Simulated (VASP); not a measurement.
# In16B (a cell with a defect) in VASP: single point with PBEsol

Aim: the single point of In16B (a cell with a defect) with PBEsol.

All numbers are computed with VASP 6.6.1; they aren't measurements. Logs are shortened: lines on timing, memory, paths and dates and some standing lists are left out, and cuts for length are marked.

## 1. The cell of the first run

The cell holds a defect, 17 atoms: a = 7.452 Å, b = 7.452 Å, c = 7.452 Å, α = 90.00°, β = 90.00°, γ = 90.00°.

## 2. Single point, PBEsol

The input, INCAR:

```
SYSTEM = In16B
PREC     = Accurate       ! precision mode
ENCUT    = 520            ! plane-wave cutoff, eV
EDIFF    = 1E-6           ! SCF threshold, eV
ISMEAR   = 0              ! smearing method
SIGMA    = 0.1            ! smearing width, eV
LREAL    = Auto         
LASPH    = .TRUE.         ! aspherical terms in the spheres
NELM     = 80             ! most SCF steps
ALGO     = Normal         ! electronic algorithm
ISIF     = 2              ! what is computed and relaxed
LWAVE    = .FALSE.        ! write WAVECAR
LCHARG   = .FALSE.        ! write CHGCAR
GGA      = PS             ! functional
NBANDS   = 120            ! bands
```

The input, KPOINTS:

```
regular mesh
0
G
  3 3 3
  0 0 0
```

The input, POSCAR:

```
In16B
1.0
    7.4517846848      0.0000000000      0.0000000000
    0.0000000000      7.4517846848      0.0000000000
    0.0000000000      0.0000000000      7.4517846848
In B
16 1
Direct
   -0.0432209214      0.0384438107     -0.0093091793
    0.5427328044     -0.0388378103     -0.0090640032
   -0.0244691718      0.4712599932      0.0228651266
    0.0194085050      0.0274782497      0.5270046259
    0.2774425305      0.2305463822      0.2230229496
    0.5245305877      0.5287784292      0.0232851602
    0.4808833255     -0.0274385276      0.5264728070
    0.7126392166      0.2335621698      0.2750457893
    0.0164294871      0.4625003467      0.4749014028
    0.2224993166      0.7690846210      0.2235053843
    0.2887739100      0.2929938387      0.7593284346
    0.4836882911      0.5373122238      0.4745068664
    0.7874768593      0.7663091785      0.2755411068
    0.7212362175      0.2744392232      0.7270568366
    0.2114602161      0.7070531722      0.7590365583
    0.7787778694      0.7254275625      0.7268009248
    0.2497353424      0.0001445291     -0.1250005253
```

Potentials or basis: VASP PAW PBE potentials, release 64 (In_d, B).

Launch:

```bash
> cat potpaw_PBE.64/In_d/POTCAR potpaw_PBE.64/B/POTCAR > POTCAR
> mpirun -np 1 vasp_std > vasp.out
```

OUTCAR:

```text
SYSTEM = In16B
   PREC = Accurate
   ENCUT = 520
   EDIFF = 1E-6
   ISMEAR = 0
   LREAL = Auto
   LASPH = .TRUE.
   NELM = 80
   ISIF = 2
   GGA = PS

 ion  position               nearest neighbor table
   1  0.957  0.038  0.991-  17 2.36   2 3.14   8 3.15  14 3.17  13 3.20   3 3.24   5 3.28  10 3.31
                            16 3.33   4 3.49  15 3.56  11 3.56   4 4.02
   2  0.543  0.961  0.991-  17 2.37   1 3.14  13 3.15  16 3.17   8 3.19   6 3.23  10 3.28   5 3.31
                            14 3.33   7 3.49  15 3.56  11 3.56   7 4.02
   3  0.976  0.471  0.023-  15 3.17  13 3.22   1 3.24   5 3.24   8 3.24  10 3.25  14 3.26  16 3.26
                            11 3.33   9 3.38   6 3.39
   4  0.019  0.027  0.527-  13 3.21  16 3.24  14 3.25   9 3.26  15 3.28  11 3.31   8 3.33  10 3.33
                             5 3.33   7 3.46   1 3.49   1 4.02
   5  0.277  0.231  0.223-   9 3.21   3 3.24   6 3.25   8 3.27   1 3.28   2 3.31  12 3.33   7 3.33
                             4 3.33  10 3.46  11 3.49  11 4.02
   6  0.525  0.529  0.023-  11 3.17   8 3.21   2 3.23  10 3.24  13 3.24   5 3.25  14 3.26  16 3.26
                            15 3.33  12 3.38   3 3.39
   7  0.481  0.973  0.526-   8 3.21  14 3.24  16 3.25  12 3.27  11 3.28  15 3.31  13 3.33  10 3.33
                             5 3.33   4 3.46   2 3.49   2 4.02
   8  0.713  0.234  0.275-   1 3.15   2 3.19  12 3.20   9 3.20   7 3.21   6 3.21   3 3.24   5 3.27
                             4 3.33  14 3.38  13 3.53  13 4.01
   9  0.016  0.463  0.475-  15 3.15  11 3.19  13 3.20   8 3.20   5 3.21  14 3.21  16 3.24   4 3.26
                            10 3.33   3 3.38  12 3.53  12 4.01
  10  0.222  0.769  0.224-  12 3.20   6 3.24   3 3.25  13 3.26   2 3.28   1 3.31   9 3.33   7 3.33
                             4 3.33   5 3.46  15 3.49  15 4.02
  11  0.289  0.293  0.759-  17 2.36  15 3.14  12 3.15   6 3.17   9 3.19  14 3.23   7 3.28   4 3.31
                             3 3.33   5 3.49   2 3.56   1 3.56   5 4.02
  12  0.484  0.537  0.475-  11 3.15  15 3.20  13 3.20   8 3.20  10 3.20  16 3.21  14 3.24   7 3.27
                             5 3.33   6 3.38   9 3.53   9 4.01
  13  0.787  0.766  0.276-   2 3.15   1 3.20  12 3.20   9 3.20   4 3.21   3 3.22   6 3.24  10 3.26
                             7 3.33  16 3.38   8 3.53   8 4.01
  14  0.721  0.274  0.727-   1 3.17   9 3.21  11 3.23   7 3.24  12 3.24   4 3.25   3 3.26   6 3.26
                             2 3.33   8 3.38  16 3.39
  15  0.211  0.707  0.759-  17 2.37  11 3.14   9 3.15   3 3.17  12 3.20  16 3.24   4 3.28   7 3.31
                             6 3.33  10 3.49   2 3.56   1 3.56  10 4.02
  16  0.779  0.725  0.727-   2 3.17  12 3.21  15 3.24   4 3.24   9 3.24   7 3.25   3 3.26   6 3.26
                             1 3.33  13 3.38  14 3.39
  17  0.250  0.000  0.875-  11 2.36   1 2.36   2 2.37  15 2.37

  LATTYP: Found a simple cubic cell.
 ALAT       =     7.4517846848

  Lattice vectors:

 A1 = (   7.4517846848,   0.0000000000,   0.0000000000)
 A2 = (   0.0000000000,   7.4517846848,   0.0000000000)
 A3 = (   0.0000000000,   0.0000000000,   7.4517846848)

Analysis of symmetry for initial positions (statically):
=====================================================================
 Subroutine PRICEL returns:
 Original cell was already a primitive cell.

 Routine SETGRP: Setting up the symmetry group for a
 simple cubic supercell.

 Subroutine GETGRP returns: Found  1 space group operations
 (whereof  1 operations were pure point group operations)
 out of a pool of 48 trial point group operations.

The static configuration has the point symmetry C_1 .

Analysis of symmetry for dynamics (positions and initial velocities):
=====================================================================
 Subroutine PRICEL returns:
 Original cell was already a primitive cell.

 Routine SETGRP: Setting up the symmetry group for a
 simple cubic supercell.

 Subroutine GETGRP returns: Found  1 space group operations
 (whereof  1 operations were pure point group operations)
 out of a pool of 48 trial point group operations.

The dynamic configuration has the point symmetry C_1 .

 Subroutine INISYM returns: Found  1 space group operations
 (whereof  1 operations are pure point group operations),
 and found     1 'primitive' translations

----------------------------------------------------------------------------------------

                                     Primitive cell

  volume of cell :     413.7909

  direct lattice vectors                    reciprocal lattice vectors
     7.451784685  0.000000000  0.000000000     0.134196041  0.000000000  0.000000000
     0.000000000  7.451784685  0.000000000     0.000000000  0.134196041  0.000000000
     0.000000000  0.000000000  7.451784685     0.000000000  0.000000000  0.134196041

  length of vectors
     7.451784685  7.451784685  7.451784685     0.134196041  0.134196041  0.134196041

[... 60 lines left out ...]
 Subroutine IBZKPT returns following result:
 ===========================================

 Found     14 irreducible k-points:

 Following reciprocal coordinates:
            Coordinates               Weight
  0.000000  0.000000  0.000000      1.000000
  0.333333  0.000000  0.000000      2.000000
  0.000000  0.333333  0.000000      2.000000
  0.000000  0.000000  0.333333      2.000000
  0.333333  0.333333  0.000000      2.000000
  0.000000  0.333333  0.333333      2.000000
  0.333333  0.000000  0.333333      2.000000
 -0.333333  0.333333  0.000000      2.000000
 -0.333333  0.000000  0.333333      2.000000
  0.000000 -0.333333  0.333333      2.000000
  0.333333  0.333333  0.333333      2.000000
 -0.333333  0.333333  0.333333      2.000000
 -0.333333 -0.333333  0.333333      2.000000
  0.333333 -0.333333  0.333333      2.000000
   k-points           NKPTS =     14   k-points in BZ     NKDIM =     14   number of bands    NBANDS=    120
   number of dos      NEDOS =    301   number of ions     NIONS =     17
   total plane-waves  NPLWV = 175616
   dimension x,y,z NGX =    56 NGY =   56 NGZ =   56
   dimension x,y,z NGXF=   112 NGYF=  112 NGZF=  112
   ions per type =              16   1
   NGX,Y,Z   is equivalent  to a cutoff of  12.49, 12.49, 12.49 a.u.
   NGXF,Y,Z  is equivalent  to a cutoff of  24.99, 24.99, 24.99 a.u.
 SYSTEM =  In16B
   PREC   = accura    normal or accurate (medium, high low for compatibility)
   ISTART =      0    job   : 0-new  1-cont  2-samecut
   ICHARG =      2    charge: 1-file 2-atom 10-const
   ISPIN  =      1    spin polarized calculation?
   LNONCOLLINEAR =      F non collinear calculations
   LSORBIT =      F    spin-orbit coupling
   LASPH  =      T    aspherical Exc in radial PAW
   ENCUT  =  520.0 eV  38.22 Ry    6.18 a.u.  13.86 13.86 13.86*2*pi/ulx,y,z
   NELM   =     80;   NELMIN=  2; NELMDL= -5     # of ELM steps
   EDIFF  = 0.1E-05   stopping-criterion for ELM
   LREAL  =      T    real-space projection
   EDIFFG = 0.1E-04   stopping-criterion for IOM
   NSW    =      0    number of steps for IOM
   IBRION =     -1    ionic relax: 0-MD 1-quasi-New 2-CG
   NFREE  =      0    steps in history (QN), initial steepest desc. (CG)
   ISIF   =      2    stress and relaxation
   ISYM   =      2    0-nonsym 1-usesym 2-fastsym
   POTIM  = 0.5000    time-step for ionic-motion
   TEBEG  =    0.0;   TEEND  =   0.0 temperature during run
   PSTRESS=    0.0 pullay stress
   NELECT =     211.0000    total number of electrons
   NUPDOWN=      -1.0000    fix difference up-down
   EMIN   =  10.00;   EMAX   =-10.00  energy-range for DOS
   EFERMI =   0.00;   METHOD = LEGACY
   ISMEAR =     0;   SIGMA  =   0.10  broadening in eV -4-tet -1-fermi 0-gaus
   EFERMI_NEDOS =   21; number of points for ismear=-14 and -15
   IALGO  =     38    algorithm
   IMIX   =      4    mixing-type and parameters
     AMIX     =   0.40;   BMIX     =  1.00
     AMIX_MAG =   1.60;   BMIX_MAG =  1.00
  volume/ion in A,a.u.               =      24.34       164.26
  Fermi-wavevector in a.u.,A,eV,Ry     =   1.307902  2.471577 23.274246  1.710609
  Thomas-Fermi vector in A             =   2.438606
   LORBIT       =      0    0 simple, 1 ext, 2 COOP (PROOUT), +10 PAW based schemes
   GGA     = PS    functional components
   LHFCALC =     F    Hartree Fock is set to
   AEXX    =    0.0000 exact exchange contribution
   IVDW    =     0    specifies the selected vdW correction
   LEPSILON=     F    determine dielectric tensor
   LRPA    =     F    only Hartree local field effects (RPA)
 non-spin polarized calculation
 Gauss-broadening in eV      SIGMA  =   0.10
  energy-cutoff  :      520.00
  volume of cell :      413.79
 maximum number of plane-waves:     11161
   NGX = 27   NGY = 27   NGZ = 27

 number of electron     211.0000071 magnetization

 Free energy of the ion-electron system (eV)
  ---------------------------------------------------
  ext. energy  EPLUGINS =         0.00000000
  ---------------------------------------------------
  free energy    TOTEN  =       -52.53289405 eV

  energy without entropy =      -52.51595817  energy(sigma->0) =      -52.52442611

 E-fermi :   7.5415     XC(G=0): -10.5688

 val. band max:        7.4723833006   @ k =   0.0000   0.3333   0.3333
 cond. band min:       7.6081859596   @ k =   0.0000   0.0000   0.0000
 fundamental gap:      0.1358026590
 Fermi energy:         7.5414759381

 k-point     1 :       0.0000    0.0000    0.0000
  band No.  band energies     occupation
      1      -7.1540      2.00000
      2      -7.0879      2.00000
      3      -7.0648      2.00000
      4      -7.0607      2.00000
      5      -7.0408      2.00000
      6      -7.0408      2.00000
[... 1669 lines left out ...]
    116       9.2565      0.00000
    117      10.0341      0.00000
 [bands above 117 left out]

------------------------ aborting loop because EDIFF is reached ----------------------------------------

  FORCE on cell =-STRESS in cart. coord.  units (eV):
  Direction    XX          YY          ZZ          XY          YZ          ZX
  --------------------------------------------------------------------------------------
  -------------------------------------------------------------------------------------
  Total        1.5022885      1.5209140      0.9649080      0.0041919     -0.0151606     -0.0176158
  in kB        5.8167852      5.8889022      3.7360752      0.0162307     -0.0587010     -0.0682075
  external PRESSURE =       5.1472542 kB  Pullay stress =       0.0000000 kB

 VOLUME and BASIS-vectors are now :
 -----------------------------------------------------------------------------
  energy-cutoff  :      520.00
  volume of cell :      413.79
      direct lattice vectors                 reciprocal lattice vectors
     7.451784685  0.000000000  0.000000000     0.134196041  0.000000000  0.000000000
     0.000000000  7.451784685  0.000000000     0.000000000  0.134196041  0.000000000
     0.000000000  0.000000000  7.451784685     0.000000000  0.000000000  0.134196041

 POSITION                                       TOTAL-FORCE (eV/Angst)
 -----------------------------------------------------------------------------------
      7.12971      0.28647      7.38241         0.007214     -0.017338      0.006599
      4.04433      7.16237      7.38424        -0.011421      0.006881     -0.007241
      7.26945      3.51173      0.17039         0.005905     -0.010055      0.007030
      0.14463      0.20476      3.92713        -0.005437      0.017345      0.003520
      2.06744      1.71798      1.66192         0.007501      0.007763     -0.004795
      3.90869      3.94034      0.17352        -0.014453      0.014044     -0.001735
[... 9 lines left out ...]
      5.80329      5.40573      5.41596         0.009045      0.014304     -0.000375
      1.86097      0.00108      6.52031         0.004276     -0.006541     -0.000693
 -----------------------------------------------------------------------------------
    total drift:                               -0.005584      0.003565      0.013777

  FREE ENERGIE OF THE ION-ELECTRON SYSTEM (eV)
  ---------------------------------------------------
  free  energy   TOTEN  =       -52.5328940512 eV

  energy  without entropy=      -52.5159581748  energy(sigma->0) =      -52.52442611
```

Wall time 28 min (1 thread of Intel Xeon 8259CL, shared host); peak memory 0.67 GiB.

What came out:

- Free energy: -52.5329 eV
- Pressure: 0.5 GPa
- Largest force: 0.034 eV/Å
- Band gap on the k mesh: zero (an odd number of electrons rules out a gap without spin polarisation)

Forces in eV/Å, atoms in the order of the input:
```
In   0.007 -0.017  0.007
In  -0.011  0.007 -0.007
In   0.006 -0.010  0.007
In  -0.005  0.017  0.004
In   0.008  0.008 -0.005
In  -0.014  0.014 -0.002
In   0.007 -0.012 -0.004
In  -0.013  0.014  0.020
In  -0.014 -0.021 -0.023
In  -0.017 -0.004  0.006
In  -0.008 -0.012 -0.002
In   0.017  0.015 -0.004
In   0.022 -0.014  0.008
In  -0.013 -0.005 -0.007
In   0.017  0.013  0.003
In   0.009  0.014  0.000
B    0.004 -0.007 -0.001
```

Caveat: the PAW data sets were made with another functional, which shifts forces and pressure a little; spin-orbit coupling is left out, which moves the levels of the heavy elements.

The gap in the log of VASP goes by the Fermi energy; the results here count the filled bands.